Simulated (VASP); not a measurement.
# KPtO3 (Pm-3m) in VASP: further runs

Runs on KPtO3. Level: PBEsol. Tasks: single point.

Everything below comes from runs of VASP 6.6.1. Logs are shortened: lines on timing, memory, paths and dates and some standing lists are left out, and cuts for length are marked.

### 1 The cell of the first run

It takes space group Pm-3m (No. 221, cubic). The conventional cell has a = 3.907 Å, b = 3.907 Å, c = 3.907 Å, α = 90.00°, β = 90.00°, γ = 90.00°. Within 3.6 Å of K (site symmetry m-3m) lie 12 O at 2.76 Å and 8 Pt at 3.38 Å. Within 2.6 Å of Pt (site symmetry m-3m) lie 6 O at 1.95 Å. Within 2.6 Å of O (site symmetry 4/mmm) lie 2 Pt at 1.95 Å.

### 2 Single point, PBEsol

File INCAR:

```
SYSTEM = KPtO3
PREC     = Accurate       ! precision mode
ENCUT    = 520            ! plane-wave cutoff, eV
EDIFF    = 1E-6           ! SCF threshold, eV
ISMEAR   = 1              ! smearing method
SIGMA    = 0.1            ! smearing width, eV
LREAL    = .False.        ! projectors in reciprocal space
LASPH    = .True.         ! aspherical terms in the spheres
NELM     = 60             ! most SCF steps
ALGO     = Normal         ! electronic algorithm
ISIF     = 2              ! what is computed and relaxed
LWAVE    = .False.        ! write WAVECAR
LCHARG   = .False.        ! write CHGCAR
GGA      = PS             ! functional
NBANDS   = 26             ! bands
```

File KPOINTS:

```
regular mesh
0
Gamma
  6 6 6
  0 0 0
```

File POSCAR:

```
KPtO3
1.0
    3.9067668663      0.0000000000      0.0000000000
    0.0000000000      3.9067668663      0.0000000000
    0.0000000000      0.0000000000      3.9067668663
K Pt O
1 1 3
Direct
    0.5000000000      0.5000000000      0.5000000000
    0.0000000000      0.0000000000      0.0000000000
    0.0000000000      0.5000000000      0.0000000000
    0.5000000000      0.0000000000      0.0000000000
    0.0000000000      0.0000000000      0.5000000000
```

Potentials or basis: VASP PAW PBE potentials, release 64 (K_sv, Pt, O).

Launch:

```sh
$ cat potpaw_PBE.64/K_sv/POTCAR potpaw_PBE.64/Pt/POTCAR potpaw_PBE.64/O/POTCAR > POTCAR
$ mpirun -np 1 vasp_std > vasp.out
```

OUTCAR:

```text
SYSTEM = KPtO3
   PREC = Accurate
   ENCUT = 520
   EDIFF = 1E-6
   ISMEAR = 1
   LREAL = .False.
   LASPH = .True.
   NELM = 60
   ISIF = 2
   GGA = PS

 ion  position               nearest neighbor table
   1  0.500  0.500  0.500-   3 2.76   4 2.76   5 2.76   3 2.76   4 2.76   4 2.76   5 2.76   4 2.76
                             3 2.76   5 2.76   3 2.76   5 2.76   2 3.38   2 3.38   2 3.38   2 3.38
   2  0.000  0.000  0.000-   3 1.95   4 1.95   5 1.95   5 1.95   3 1.95   4 1.95   1 3.38   1 3.38
                             1 3.38   1 3.38   1 3.38   1 3.38   1 3.38   1 3.38
   3  0.000  0.500  0.000-   2 1.95   2 1.95   1 2.76   1 2.76   1 2.76   1 2.76
   4  0.500  0.000  0.000-   2 1.95   2 1.95   1 2.76   1 2.76   1 2.76   1 2.76
   5  0.000  0.000  0.500-   2 1.95   2 1.95   1 2.76   1 2.76   1 2.76   1 2.76

  LATTYP: Found a simple cubic cell.
 ALAT       =     3.9067668663

  Lattice vectors:

 A1 = (   3.9067668663,   0.0000000000,   0.0000000000)
 A2 = (   0.0000000000,   3.9067668663,   0.0000000000)
 A3 = (   0.0000000000,   0.0000000000,   3.9067668663)

Analysis of symmetry for initial positions (statically):
=====================================================================
 Subroutine PRICEL returns:
 Original cell was already a primitive cell.

 Routine SETGRP: Setting up the symmetry group for a
 simple cubic supercell.

 Subroutine GETGRP returns: Found 48 space group operations
 (whereof 48 operations were pure point group operations)
 out of a pool of 48 trial point group operations.

The static configuration has the point symmetry O_h .

Analysis of symmetry for dynamics (positions and initial velocities):
=====================================================================
 Subroutine PRICEL returns:
 Original cell was already a primitive cell.

 Routine SETGRP: Setting up the symmetry group for a
 simple cubic supercell.

 Subroutine GETGRP returns: Found 48 space group operations
 (whereof 48 operations were pure point group operations)
 out of a pool of 48 trial point group operations.

The dynamic configuration has the point symmetry O_h .

 Subroutine INISYM returns: Found 48 space group operations
 (whereof 48 operations are pure point group operations),
 and found     1 'primitive' translations

----------------------------------------------------------------------------------------

                                     Primitive cell

  volume of cell :      59.6283

  direct lattice vectors                    reciprocal lattice vectors
     3.906766866  0.000000000  0.000000000     0.255966131  0.000000000  0.000000000
     0.000000000  3.906766866  0.000000000     0.000000000  0.255966131  0.000000000
     0.000000000  0.000000000  3.906766866     0.000000000  0.000000000  0.255966131

  length of vectors
     3.906766866  3.906766866  3.906766866     0.255966131  0.255966131  0.255966131

  position of ions in fractional coordinates (direct lattice)
     0.500000000  0.500000000  0.500000000
     0.000000000  0.000000000  0.000000000
     0.000000000  0.500000000  0.000000000
     0.500000000  0.000000000  0.000000000
     0.000000000  0.000000000  0.500000000

  ion indices of the primitive-cell ions
   primitive index   ion index
                 1           1
                 2           2
                 3           3
                 4           4
                 5           5

----------------------------------------------------------------------------------------

 KPOINTS: regular mesh

Automatic generation of k-mesh.
 Grid dimensions read from file:
 generate k-points for:    6    6    6

 Generating k-lattice:

  Cartesian coordinates                     Fractional coordinates (reciprocal lattice)
     0.042661022  0.000000000  0.000000000     0.166666667  0.000000000  0.000000000
     0.000000000  0.042661022  0.000000000     0.000000000  0.166666667  0.000000000
     0.000000000  0.000000000  0.042661022     0.000000000  0.000000000  0.166666667

  Length of vectors
     0.042661022  0.042661022  0.042661022

  Shift w.r.t. Gamma in fractional coordinates (k-lattice)
     0.000000000  0.000000000  0.000000000

 Subroutine IBZKPT returns following result:
 ===========================================

 Found     20 irreducible k-points:

 Following reciprocal coordinates:
            Coordinates               Weight
  0.000000  0.000000  0.000000      1.000000
  0.166667  0.000000  0.000000      6.000000
  0.333333  0.000000  0.000000      6.000000
  0.500000  0.000000  0.000000      3.000000
  0.166667  0.166667  0.000000     12.000000
  0.333333  0.166667  0.000000     24.000000
[... 12 lines left out ...]
  0.500000  0.500000  0.333333      6.000000
  0.500000  0.500000  0.500000      1.000000
   k-points           NKPTS =     20   k-points in BZ     NKDIM =     20   number of bands    NBANDS=     26
   number of dos      NEDOS =    301   number of ions     NIONS =      5
   total plane-waves  NPLWV =  27000
   dimension x,y,z NGX =    30 NGY =   30 NGZ =   30
   dimension x,y,z NGXF=    60 NGYF=   60 NGZF=   60
   ions per type =               1   1   3
   NGX,Y,Z   is equivalent  to a cutoff of  12.77, 12.77, 12.77 a.u.
   NGXF,Y,Z  is equivalent  to a cutoff of  25.53, 25.53, 25.53 a.u.
 SYSTEM =  KPtO3
   PREC   = accura    normal or accurate (medium, high low for compatibility)
   ISTART =      0    job   : 0-new  1-cont  2-samecut
   ICHARG =      2    charge: 1-file 2-atom 10-const
   ISPIN  =      1    spin polarized calculation?
   LNONCOLLINEAR =      F non collinear calculations
   LSORBIT =      F    spin-orbit coupling
   LASPH  =      T    aspherical Exc in radial PAW
   ENCUT  =  520.0 eV  38.22 Ry    6.18 a.u.   7.26  7.26  7.26*2*pi/ulx,y,z
   NELM   =     60;   NELMIN=  2; NELMDL= -5     # of ELM steps
   EDIFF  = 0.1E-05   stopping-criterion for ELM
   LREAL  =      F    real-space projection
   EDIFFG = 0.1E-04   stopping-criterion for IOM
   NSW    =      0    number of steps for IOM
   IBRION =     -1    ionic relax: 0-MD 1-quasi-New 2-CG
   NFREE  =      0    steps in history (QN), initial steepest desc. (CG)
   ISIF   =      2    stress and relaxation
   ISYM   =      2    0-nonsym 1-usesym 2-fastsym
   POTIM  = 0.5000    time-step for ionic-motion
   TEBEG  =    0.0;   TEEND  =   0.0 temperature during run
   PSTRESS=    0.0 pullay stress
   NELECT =      37.0000    total number of electrons
   NUPDOWN=      -1.0000    fix difference up-down
   EMIN   =  10.00;   EMAX   =-10.00  energy-range for DOS
   EFERMI =   0.00;   METHOD = LEGACY
   ISMEAR =     1;   SIGMA  =   0.10  broadening in eV -4-tet -1-fermi 0-gaus
   EFERMI_NEDOS =   21; number of points for ismear=-14 and -15
   IALGO  =     38    algorithm
   IMIX   =      4    mixing-type and parameters
     AMIX     =   0.40;   BMIX     =  1.00
     AMIX_MAG =   1.60;   BMIX_MAG =  1.00
  volume/ion in A,a.u.               =      11.93        80.48
  Fermi-wavevector in a.u.,A,eV,Ry     =   1.396340  2.638700 26.528177  1.949766
  Thomas-Fermi vector in A             =   2.519704
   LORBIT       =      0    0 simple, 1 ext, 2 COOP (PROOUT), +10 PAW based schemes
   GGA     = PS    functional components
   LHFCALC =     F    Hartree Fock is set to
   AEXX    =    0.0000 exact exchange contribution
   IVDW    =     0    specifies the selected vdW correction
   LEPSILON=     F    determine dielectric tensor
   LRPA    =     F    only Hartree local field effects (RPA)
 non-spin polarized calculation
 Methfessel and Paxton  Order N= 1 SIGMA  =   0.10
  energy-cutoff  :      520.00
  volume of cell :       59.63
 maximum number of plane-waves:      1640
 NGX is ok and might be reduce to    30
   NGX = 15   NGY = 15   NGZ = 15

 number of electron      37.0000008 magnetization

 Free energy of the ion-electron system (eV)
  ---------------------------------------------------
  ext. energy  EPLUGINS =         0.00000000
  ---------------------------------------------------
  free energy    TOTEN  =       -26.70928468 eV

  energy without entropy =      -26.70191739  energy(sigma->0) =      -26.70682892

 E-fermi :   3.9223     XC(G=0): -11.4691

 val. band max:        3.9058693860   @ k =   0.5000   0.5000   0.0000
 cond. band min:       3.9316414692   @ k =   0.5000   0.3333   0.0000
 fundamental gap:      0.0257720833
 Fermi energy:         3.9223465500

 k-point     1 :       0.0000    0.0000    0.0000
  band No.  band energies     occupation
      1     -23.6709      2.00000
      2     -15.1476      2.00000
      3     -14.1677      2.00000
      4     -14.1677      2.00000
      5      -7.3168      2.00000
      6      -7.3168      2.00000
[... 18 lines left out ...]
     25      13.4054      0.00000
     26      14.3127      0.00000

 k-point     2 :       0.1667    0.0000    0.0000
  band No.  band energies     occupation
      1     -23.6615      2.00000
      2     -15.0767      2.00000
      3     -14.1619      2.00000
      4     -14.0806      2.00000
      5      -7.3023      2.00000
      6      -7.3023      2.00000
[... 18 lines left out ...]
     25      13.8632      0.00000
     26      14.2395      0.00000

 k-point     3 :       0.3333    0.0000    0.0000
  band No.  band energies     occupation
      1     -23.6425      2.00000
      2     -14.9974      2.00000
      3     -14.1490      2.00000
      4     -13.7925      2.00000
      5      -7.2732      2.00000
      6      -7.2732      2.00000
[... 456 lines left out ...]
 k-point    19 :       0.5000    0.5000    0.3333
  band No.  band energies     occupation
      1     -23.5910      2.00000
      2     -13.8343      2.00000
      3     -13.5856      2.00000
      4     -13.5856      2.00000
      5      -7.5849      2.00000
      6      -7.5849      2.00000
[... 18 lines left out ...]
     25      14.8684      0.00000
     26      15.2850      0.00000

 k-point    20 :       0.5000    0.5000    0.5000
  band No.  band energies     occupation
      1     -23.5857      2.00000
      2     -13.5601      2.00000
      3     -13.5601      2.00000
      4     -13.5601      2.00000
      5      -7.6792      2.00000
      6      -7.6792      2.00000
[... 18 lines left out ...]
     25      14.6447      0.00000
     26      15.8504      0.00000

------------------------ aborting loop because EDIFF is reached ----------------------------------------

  FORCE on cell =-STRESS in cart. coord.  units (eV):
  Direction    XX          YY          ZZ          XY          YZ          ZX
  --------------------------------------------------------------------------------------
  -------------------------------------------------------------------------------------
  Total        2.6624159      2.6624159      2.6624159      0.0000000     -0.0000000     -0.0000000
  in kB       71.5375374     71.5375374     71.5375374      0.0000000     -0.0000000     -0.0000000
  external PRESSURE =      71.5375374 kB  Pullay stress =       0.0000000 kB

 VOLUME and BASIS-vectors are now :
 -----------------------------------------------------------------------------
  energy-cutoff  :      520.00
  volume of cell :       59.63
      direct lattice vectors                 reciprocal lattice vectors
     3.906766866  0.000000000  0.000000000     0.255966131  0.000000000  0.000000000
     0.000000000  3.906766866  0.000000000     0.000000000  0.255966131  0.000000000
     0.000000000  0.000000000  3.906766866     0.000000000  0.000000000  0.255966131

 POSITION                                       TOTAL-FORCE (eV/Angst)
 -----------------------------------------------------------------------------------
      1.95338      1.95338      1.95338         0.000000      0.000000      0.000000
      0.00000      0.00000      0.00000         0.000000      0.000000      0.000000
      0.00000      1.95338      0.00000         0.000000      0.000000      0.000000
      1.95338      0.00000      0.00000         0.000000      0.000000      0.000000
      0.00000      0.00000      1.95338         0.000000      0.000000      0.000000
 -----------------------------------------------------------------------------------
    total drift:                                0.000000     -0.000000      0.000000

  FREE ENERGIE OF THE ION-ELECTRON SYSTEM (eV)
  ---------------------------------------------------
  free  energy   TOTEN  =       -26.7092846842 eV

  energy  without entropy=      -26.7019173889  energy(sigma->0) =      -26.70682892
```

It took 48 s on 1 thread of Intel Xeon 8259CL, shared host; peak memory 0.19 GiB.

Results:

```
Free energy : -26.7093 eV
Pressure    : 7.2 GPa
```

Levels at points of the mesh, in eV from the Fermi level:
```csv
k point,band 16,band 17,band 18,band 19,band 20,band 21
"(0.00, 0.00, 0.00)",-1.97,-1.72,-1.72,-1.72,-1.29,-1.29
"(0.50, 0.00, 0.00)",-2.00,-2.00,-1.28,0.09,0.09,2.10
"(0.50, 0.50, 0.00)",-0.88,-0.02,-0.02,0.19,0.26,5.76
"(0.50, 0.50, 0.50)",-0.84,0.48,0.48,0.48,5.76,5.76
```

Caveat: the PAW data sets were made with another functional, which shifts forces and pressure a little; spin-orbit coupling is left out, which moves the levels of the heavy elements; an odd number of electrons without spin polarisation forces a metal; a magnetic or distorted state may lie lower.

### 3 Single point, PBEsol

This run uses another cell than the first one, of 12.26 Å³/atom, 1.028 times its volume.

File INCAR:

```
PREC = Accurate ; ENCUT = 520
EDIFF = 1E-6 ; ISMEAR = 1
SIGMA = 0.1 ; LREAL = False
LASPH = True ; NELM = 100
ALGO = Normal ; ISIF = 2
LWAVE = False ; LCHARG = True
GGA = PS ; LELF = True
LVHAR = True ; NBANDS = 26
```

File KPOINTS:

```
Automatic mesh
0
Gamma
  6 6 6
```

POSCAR: that of step 2 with these lines changed.

```diff
@@ -2,5 +2,5 @@
 1.0
-    3.9067668663      0.0000000000      0.0000000000
-    0.0000000000      3.9067668663      0.0000000000
-    0.0000000000      0.0000000000      3.9067668663
+    3.9426107663      0.0000000000      0.0000000000
+    0.0000000000      3.9426107663      0.0000000000
+    0.0000000000      0.0000000000      3.9426107663
 K Pt O
```

Potentials or basis: VASP PAW PBE potentials, release 64 (K_sv, Pt, O).

Launch:

```sh
$ cat potpaw_PBE.64/K_sv/POTCAR potpaw_PBE.64/Pt/POTCAR potpaw_PBE.64/O/POTCAR > POTCAR
$ mpirun -np 1 vasp_std > vasp.out
```

OUTCAR:

```text
PREC = Accurate
   ENCUT = 520
   EDIFF = 1E-6
   ISMEAR = 1
   LREAL = False
   LASPH = True
   NELM = 100
   ISIF = 2
   GGA = PS

 ion  position               nearest neighbor table
   1  0.500  0.500  0.500-   3 2.79   4 2.79   5 2.79   3 2.79   4 2.79   4 2.79   5 2.79   4 2.79
                             3 2.79   5 2.79   3 2.79   5 2.79   2 3.41   2 3.41   2 3.41   2 3.41
   2  0.000  0.000  0.000-   3 1.97   4 1.97   5 1.97   5 1.97   3 1.97   4 1.97   1 3.41   1 3.41
                             1 3.41   1 3.41   1 3.41   1 3.41   1 3.41   1 3.41
   3  0.000  0.500  0.000-   2 1.97   2 1.97   1 2.79   1 2.79   1 2.79   1 2.79
   4  0.500  0.000  0.000-   2 1.97   2 1.97   1 2.79   1 2.79   1 2.79   1 2.79
   5  0.000  0.000  0.500-   2 1.97   2 1.97   1 2.79   1 2.79   1 2.79   1 2.79

  LATTYP: Found a simple cubic cell.
 ALAT       =     3.9426107663

  Lattice vectors:

 A1 = (   3.9426107663,   0.0000000000,   0.0000000000)
 A2 = (   0.0000000000,   3.9426107663,   0.0000000000)
 A3 = (   0.0000000000,   0.0000000000,   3.9426107663)

Analysis of symmetry for initial positions (statically):
=====================================================================
 Subroutine PRICEL returns:
[... 176 lines left out ...]
 cond. band min:       3.6085083886   @ k =   0.5000   0.3333   0.1667
 fundamental gap:      0.0216369875
 Fermi energy:         3.5934793393

 k-point     1 :       0.0000    0.0000    0.0000
  band No.  band energies     occupation
      1     -23.9533      2.00000
      2     -15.2602      2.00000
      3     -14.2990      2.00000
      4     -14.2990      2.00000
      5      -7.5880      2.00000
      6      -7.5880      2.00000
[... 569 lines left out ...]
     25      14.2322      0.00000
     26      15.5021      0.00000

------------------------ aborting loop because EDIFF is reached ----------------------------------------

  FORCE on cell =-STRESS in cart. coord.  units (eV):
  Direction    XX          YY          ZZ          XY          YZ          ZX
  --------------------------------------------------------------------------------------
  -------------------------------------------------------------------------------------
  Total        0.9327868      0.9327868      0.9327868      0.0000000      0.0000000     -0.0000000
  in kB       24.3860389     24.3860389     24.3860389      0.0000000      0.0000000     -0.0000000
  external PRESSURE =      24.3860389 kB  Pullay stress =       0.0000000 kB

 VOLUME and BASIS-vectors are now :
 -----------------------------------------------------------------------------
  energy-cutoff  :      520.00
  volume of cell :       61.28
      direct lattice vectors                 reciprocal lattice vectors
     3.942610766  0.000000000  0.000000000     0.253639037  0.000000000  0.000000000
     0.000000000  3.942610766  0.000000000     0.000000000  0.253639037  0.000000000
     0.000000000  0.000000000  3.942610766     0.000000000  0.000000000  0.253639037

 POSITION                                       TOTAL-FORCE (eV/Angst)
 -----------------------------------------------------------------------------------
      1.97131      1.97131      1.97131         0.000000      0.000000      0.000000
      0.00000      0.00000      0.00000         0.000000      0.000000      0.000000
      0.00000      1.97131      0.00000         0.000000      0.000000      0.000000
      1.97131      0.00000      0.00000         0.000000      0.000000      0.000000
      0.00000      0.00000      1.97131         0.000000      0.000000      0.000000
 -----------------------------------------------------------------------------------
    total drift:                                0.000000     -0.000000      0.000000

  FREE ENERGIE OF THE ION-ELECTRON SYSTEM (eV)
  ---------------------------------------------------
  free  energy   TOTEN  =       -26.7596260379 eV

  energy  without entropy=      -26.7510216260  energy(sigma->0) =      -26.75675790
```

stdout:

```text
POSCAR found type information on POSCAR K PtO
 POSCAR found :  3 types and       5 ions
 scaLAPACK will be used
 -----------------------------------------------------------------------------
|                                                                             |
|                                                                             |
|     You enforced a specific xc type in the INCAR file but a different       |
|     I HOPE YOU KNOW WHAT YOU ARE DOING!                                     |
|                                                                             |
 -----------------------------------------------------------------------------

 LDA part: xc-table for (Slater+PW92), standard interpolation
 POSCAR, INCAR and KPOINTS ok, starting setup
 FFT: planning ... GRIDC
 FFT: planning ... GRID_SOFT
 FFT: planning ... GRID
 WAVECAR not read
 entering main loop
```

Wall time 49 s (1 thread of Intel Xeon 8259CL, shared host); peak memory 0.19 GiB.

Results:

| Property | Result |
| --- | --- |
| Free energy | -26.7596 eV |
| Pressure | 2.4 GPa |

Caveat: the PAW data sets were made with another functional, which shifts forces and pressure a little; spin-orbit coupling is left out, which moves the levels of the heavy elements; an odd number of electrons without spin polarisation forces a metal; a magnetic or distorted state may lie lower.
